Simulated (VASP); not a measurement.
# LaB2Rh2C (I4/mmm) in VASP: notebook

LaB2Rh2C is run at these levels: PBEsol; tasks: single point, relaxation of cell and atoms.

All numbers are computed with VASP 6.6.1; they aren't measurements. Logs are shortened: lines on timing, memory, paths and dates and some standing lists are left out, and cuts for length are marked.

## (1) The cell of the first run

Symmetry: I4/mmm, No. 139, tetragonal system. The conventional cell has a = 3.917 Å, b = 3.917 Å, c = 10.394 Å, α = 90.00°, β = 90.00°, γ = 90.00°. Within 2.0 Å of B (site symmetry 4mm) lie 1 C at 1.51 Å. Within 2.0 Å of C (site symmetry 4/mmm) lie 2 B at 1.51 Å. La (site symmetry 4/mmm) has 4 C at 2.77 Å and 10 B at 3.15 to 3.69 Å and 8 Rh at 3.25 Å within 3.7 Å. Within 3.0 Å of Rh (site symmetry -4m2) lie 4 B at 2.24 Å and 4 Rh at 2.77 Å.

## (2) Single point, PBEsol

Contents of INCAR:

```
ALGO     = Normal         # electronic algorithm
EDIFF    = 1E-7           # SCF threshold, eV
ENCUT    = 520            # plane-wave cutoff, eV
GGA      = PS             # functional
ISIF     = 2              # what is computed and relaxed
ISMEAR   = 0              # smearing method
LASPH    = T              # aspherical terms in the spheres
LCHARG   = T              # write CHGCAR
LELF     = T              # ELF
LREAL    = F              # projectors in reciprocal space
LVHAR    = T            
LWAVE    = F              # write WAVECAR
NBANDS   = 34             # bands
NELM     = 100            # most SCF steps
PREC     = Accurate       # precision mode
SIGMA    = 0.1            # smearing width, eV
```

Contents of KPOINTS:

```
k-points
0
Gamma
  6 6 6
```

Contents of POSCAR:

```
LaB2Rh2C
1.0
   -1.9587227900      1.9587227900      5.1970867800
    1.9587227900     -1.9587227900      5.1970867800
    1.9587227900      1.9587227900     -5.1970867800
B C La Rh
2 1 1 2
Direct
    0.3550290000      0.3550290000      0.0000000000
    0.6449710000      0.6449710000      0.0000000000
    0.5000000000      0.5000000000      0.0000000000
    0.0000000000      0.0000000000      0.0000000000
    0.2500000000      0.7500000000      0.5000000000
    0.7500000000      0.2500000000      0.5000000000
```

Potentials or basis: VASP PAW PBE potentials, release 64 (B, C, La, Rh_pv).

The run is started by

```sh
> cat potpaw_PBE.64/B/POTCAR potpaw_PBE.64/C/POTCAR potpaw_PBE.64/La/POTCAR potpaw_PBE.64/Rh_pv/POTCAR > POTCAR
> mpirun -np 1 vasp_std > vasp.out
```

OUTCAR:

```text
EDIFF = 1E-7
   ENCUT = 520
   GGA = PS
   ISIF = 2
   ISMEAR = 0
   LASPH = T
   LREAL = F
   NELM = 100
   PREC = Accurate

 ion  position               nearest neighbor table
   1  0.355  0.355  0.000-   3 1.51   5 2.24   6 2.24   5 2.24   6 2.24
   2  0.645  0.645  0.000-   3 1.51   6 2.24   5 2.24   5 2.24   6 2.24
   3  0.500  0.500  0.000-   1 1.51   2 1.51   4 2.77   4 2.77   4 2.77   4 2.77
   4  0.000  0.000  0.000-   3 2.77   3 2.77   3 2.77   3 2.77   6 3.25   5 3.25   6 3.25   5 3.25
                             6 3.25   6 3.25   5 3.25   5 3.25
   5  0.250  0.750  0.500-   1 2.24   2 2.24   1 2.24   2 2.24   6 2.77   6 2.77   6 2.77   6 2.77
                             4 3.25   4 3.25   4 3.25   4 3.25
   6  0.750  0.250  0.500-   1 2.24   2 2.24   1 2.24   2 2.24   5 2.77   5 2.77   5 2.77   5 2.77
                             4 3.25   4 3.25   4 3.25   4 3.25

  LATTYP: Found a body centered tetragonal cell.
 ALAT       =     3.9174455800
 C/A-ratio  =     2.6533038807

  Lattice vectors:

 A1 = (  -1.9587227900,   1.9587227900,   5.1970867800)
 A2 = (   1.9587227900,  -1.9587227900,   5.1970867800)
 A3 = (   1.9587227900,   1.9587227900,  -5.1970867800)

Analysis of symmetry for initial positions (statically):
=====================================================================
 Subroutine PRICEL returns:
 Original cell was already a primitive cell.

 Routine SETGRP: Setting up the symmetry group for a
 body centered tetragonal supercell.

 Subroutine GETGRP returns: Found 16 space group operations
 (whereof 16 operations were pure point group operations)
 out of a pool of 16 trial point group operations.

The static configuration has the point symmetry D_4h.

Analysis of symmetry for dynamics (positions and initial velocities):
=====================================================================
 Subroutine PRICEL returns:
 Original cell was already a primitive cell.

 Routine SETGRP: Setting up the symmetry group for a
 body centered tetragonal supercell.

 Subroutine GETGRP returns: Found 16 space group operations
 (whereof 16 operations were pure point group operations)
 out of a pool of 16 trial point group operations.

The dynamic configuration has the point symmetry D_4h.

 Subroutine INISYM returns: Found 16 space group operations
 (whereof 16 operations are pure point group operations),
 and found     1 'primitive' translations

----------------------------------------------------------------------------------------

                                     Primitive cell

  volume of cell :      79.7565

  direct lattice vectors                    reciprocal lattice vectors
    -1.958722790  1.958722790  5.197086780     0.000000000  0.255268383  0.096207745
     1.958722790 -1.958722790  5.197086780     0.255268383  0.000000000  0.096207745
     1.958722790  1.958722790 -5.197086780     0.255268383  0.255268383  0.000000000

  length of vectors
     5.889219043  5.889219043  5.889219043     0.272796403  0.272796403  0.361004010

  position of ions in fractional coordinates (direct lattice)
     0.355029000  0.355029000  0.000000000
     0.644971000  0.644971000  0.000000000
     0.500000000  0.500000000  0.000000000
     0.000000000  0.000000000  0.000000000
     0.250000000  0.750000000  0.500000000
     0.750000000  0.250000000  0.500000000

  ion indices of the primitive-cell ions
   primitive index   ion index
                 1           1
                 2           2
                 3           3
                 4           4
                 5           5
                 6           6

----------------------------------------------------------------------------------------

 KPOINTS: k-points

Automatic generation of k-mesh.
 Grid dimensions read from file:
 generate k-points for:    6    6    6

 Generating k-lattice:

  Cartesian coordinates                     Fractional coordinates (reciprocal lattice)
     0.000000000  0.042544731  0.016034624     0.166666667 -0.000000000  0.000000000
     0.042544731  0.000000000  0.016034624    -0.000000000  0.166666667  0.000000000
     0.042544731  0.042544731  0.000000000     0.000000000  0.000000000  0.166666667

  Length of vectors
     0.045466067  0.045466067  0.060167335

  Shift w.r.t. Gamma in fractional coordinates (k-lattice)
     0.000000000  0.000000000  0.000000000

 Subroutine IBZKPT returns following result:
 ===========================================

 Found     30 irreducible k-points:

 Following reciprocal coordinates:
            Coordinates               Weight
  0.000000  0.000000  0.000000      1.000000
  0.166667  0.000000  0.000000      8.000000
  0.333333  0.000000  0.000000      8.000000
  0.500000 -0.000000  0.000000      4.000000
  0.166667  0.166667 -0.000000      8.000000
  0.333333  0.166667  0.000000     16.000000
[... 16 lines left out ...]
 -0.333333 -0.333333  0.166667      8.000000
 -0.166667 -0.333333  0.166667      8.000000
 [... further k-points ...]
   k-points           NKPTS =     30   k-points in BZ     NKDIM =     30   number of bands    NBANDS=     34
   number of dos      NEDOS =    301   number of ions     NIONS =      6
   total plane-waves  NPLWV = 110592
   dimension x,y,z NGX =    48 NGY =   48 NGZ =   48
   dimension x,y,z NGXF=    96 NGYF=   96 NGZF=   96
   ions per type =               2   1   1   2
   NGX,Y,Z   is equivalent  to a cutoff of  13.55, 13.55, 13.55 a.u.
   NGXF,Y,Z  is equivalent  to a cutoff of  27.10, 27.10, 27.10 a.u.
 SYSTEM =  unknown system
   PREC   = accura    normal or accurate (medium, high low for compatibility)
   ISTART =      0    job   : 0-new  1-cont  2-samecut
   ICHARG =      2    charge: 1-file 2-atom 10-const
   ISPIN  =      1    spin polarized calculation?
   LNONCOLLINEAR =      F non collinear calculations
   LSORBIT =      F    spin-orbit coupling
   LASPH  =      T    aspherical Exc in radial PAW
   ENCUT  =  520.0 eV  38.22 Ry    6.18 a.u.  10.95 10.95 10.95*2*pi/ulx,y,z
   NELM   =    100;   NELMIN=  2; NELMDL= -5     # of ELM steps
   EDIFF  = 0.1E-06   stopping-criterion for ELM
   LREAL  =      F    real-space projection
   EDIFFG = 0.1E-05   stopping-criterion for IOM
   NSW    =      0    number of steps for IOM
   IBRION =     -1    ionic relax: 0-MD 1-quasi-New 2-CG
   NFREE  =      0    steps in history (QN), initial steepest desc. (CG)
   ISIF   =      2    stress and relaxation
   ISYM   =      2    0-nonsym 1-usesym 2-fastsym
   POTIM  = 0.5000    time-step for ionic-motion
   TEBEG  =    0.0;   TEEND  =   0.0 temperature during run
   PSTRESS=    0.0 pullay stress
   NELECT =      51.0000    total number of electrons
   NUPDOWN=      -1.0000    fix difference up-down
   EMIN   =  10.00;   EMAX   =-10.00  energy-range for DOS
   EFERMI =   0.00;   METHOD = LEGACY
   ISMEAR =     0;   SIGMA  =   0.10  broadening in eV -4-tet -1-fermi 0-gaus
   EFERMI_NEDOS =   21; number of points for ismear=-14 and -15
   IALGO  =     38    algorithm
   IMIX   =      4    mixing-type and parameters
     AMIX     =   0.40;   BMIX     =  1.00
     AMIX_MAG =   1.60;   BMIX_MAG =  1.00
  volume/ion in A,a.u.               =      13.29        89.70
  Fermi-wavevector in a.u.,A,eV,Ry     =   1.410402  2.665273 27.065169  1.989234
  Thomas-Fermi vector in A             =   2.532359
   LORBIT       =      0    0 simple, 1 ext, 2 COOP (PROOUT), +10 PAW based schemes
   GGA     = PS    functional components
   LHFCALC =     F    Hartree Fock is set to
   AEXX    =    0.0000 exact exchange contribution
   IVDW    =     0    specifies the selected vdW correction
   LEPSILON=     F    determine dielectric tensor
   LRPA    =     F    only Hartree local field effects (RPA)
 non-spin polarized calculation
 Gauss-broadening in eV      SIGMA  =   0.10
  energy-cutoff  :      520.00
  volume of cell :       79.76
 maximum number of plane-waves:      2164
 NGX is ok and might be reduce to    48
   NGX = 21   NGY = 21   NGZ = 21

 number of electron      51.0000001 magnetization

 Free energy of the ion-electron system (eV)
  ---------------------------------------------------
  ext. energy  EPLUGINS =         0.00000000
  ---------------------------------------------------
  free energy    TOTEN  =       -48.88635930 eV

  energy without entropy =      -48.87632550  energy(sigma->0) =      -48.88134240

 E-fermi :   8.8980     XC(G=0): -12.1931

 val. band max:        8.8892879784   @ k =   0.5000   0.5000   0.1667
 cond. band min:       8.9155146873   @ k =   0.0000   0.0000   0.0000
 fundamental gap:      0.0262267089
 Fermi energy:         8.8979679484

 k-point     1 :       0.0000    0.0000    0.0000
  band No.  band energies     occupation
      1     -37.1317      2.00000
      2     -37.1317      2.00000
      3     -36.8637      2.00000
      4     -36.8637      2.00000
      5     -36.8296      2.00000
      6     -36.7657      2.00000
[... 26 lines left out ...]
     33      12.2977      0.00000
     34      12.2977      0.00000

 k-point     2 :       0.1667    0.0000    0.0000
  band No.  band energies     occupation
      1     -37.1153      2.00000
      2     -37.1139      2.00000
      3     -36.8834      2.00000
      4     -36.8819      2.00000
      5     -36.8252      2.00000
      6     -36.7700      2.00000
[... 26 lines left out ...]
     33      12.2309      0.00000
     34      12.3073      0.00000

 k-point     3 :       0.3333    0.0000    0.0000
  band No.  band energies     occupation
      1     -37.0696      2.00000
      2     -37.0653      2.00000
      3     -36.9358      2.00000
      4     -36.9314      2.00000
      5     -36.8135      2.00000
      6     -36.7816      2.00000
[... 26 lines left out ...]
     33      12.2327      0.00000
     34      12.2926      0.00000
[... 704 lines left out ...]
 k-point    23 :      -0.3333   -0.3333    0.1667
  band No.  band energies     occupation
      1     -37.1410      2.00000
      2     -37.0588      2.00000
      3     -36.9410      2.00000
      4     -36.8569      2.00000
      5     -36.8217      2.00000
      6     -36.7736      2.00000
[... 26 lines left out ...]
     33      12.2504      0.00000
     34      12.4428      0.00000

 k-point    24 :      -0.1667   -0.3333    0.1667
  band No.  band energies     occupation
      1     -37.1154      2.00000
      2     -37.1139      2.00000
      3     -36.8834      2.00000
      4     -36.8819      2.00000
      5     -36.8254      2.00000
      6     -36.7699      2.00000
[... 26 lines left out ...]
     33      12.3178      0.00000
     34      12.3590      0.00000

 [... further k-points ...]
[... 5 lines left out ...]
  --------------------------------------------------------------------------------------
  -------------------------------------------------------------------------------------
  Total       -4.5126868     -4.5126868     -3.5372958      0.0000000      0.0000000      0.0000000
  in kB      -90.6525163    -90.6525163    -71.0585028      0.0000000      0.0000000      0.0000000
  external PRESSURE =     -84.1211785 kB  Pullay stress =       0.0000000 kB

 VOLUME and BASIS-vectors are now :
 -----------------------------------------------------------------------------
  energy-cutoff  :      520.00
  volume of cell :       79.76
      direct lattice vectors                 reciprocal lattice vectors
    -1.958722790  1.958722790  5.197086780     0.000000000  0.255268383  0.096207745
     1.958722790 -1.958722790  5.197086780     0.255268383  0.000000000  0.096207745
     1.958722790  1.958722790 -5.197086780     0.255268383  0.255268383  0.000000000

 POSITION                                       TOTAL-FORCE (eV/Angst)
 -----------------------------------------------------------------------------------
      0.00000      0.00000      3.69023         0.000000      0.000000     -0.292947
      0.00000      0.00000      6.70394        -0.000000     -0.000000      0.292947
      0.00000      0.00000      5.19709        -0.000000     -0.000000     -0.000000
      0.00000      0.00000      0.00000        -0.000000     -0.000000     -0.000000
      1.95872     -0.00000      2.59854        -0.000000     -0.000000     -0.000000
     -0.00000      1.95872      2.59854        -0.000000     -0.000000     -0.000000
 -----------------------------------------------------------------------------------
    total drift:                                0.000000     -0.000000      0.000000

  FREE ENERGIE OF THE ION-ELECTRON SYSTEM (eV)
  ---------------------------------------------------
  free  energy   TOTEN  =       -48.8863592987 eV

  energy  without entropy=      -48.8763255002  energy(sigma->0) =      -48.88134240
```

Run time: 2.6 min. Hardware: 1 thread of Intel Xeon 6975P-C (Granite Rapids), shared host; peak memory 0.39 GiB.

Results:

```
Free energy            : -48.8864 eV
Pressure               : -8.4 GPa
Largest force          : 0.293 eV/Å
Band gap on the k mesh : zero (an odd number of electrons rules out a gap without spin polarisation)
```

Forces on the atoms (eV/Å):
```
B    0.000  0.000 -0.293
B    0.000  0.000  0.293
C    0.000  0.000  0.000
La   0.000  0.000  0.000
Rh   0.000  0.000  0.000
Rh   0.000  0.000  0.000
```

Caveat: the cell stands under tension; the PAW data sets were made with another functional, which shifts forces and pressure a little; spin-orbit coupling is left out, which moves the levels of the heavy elements; an odd number of electrons without spin polarisation forces a metal; a magnetic or distorted state may lie lower.

(Part 1 of 2 ends here.)

The gap in the log of VASP goes by the Fermi energy; the results here count the filled bands.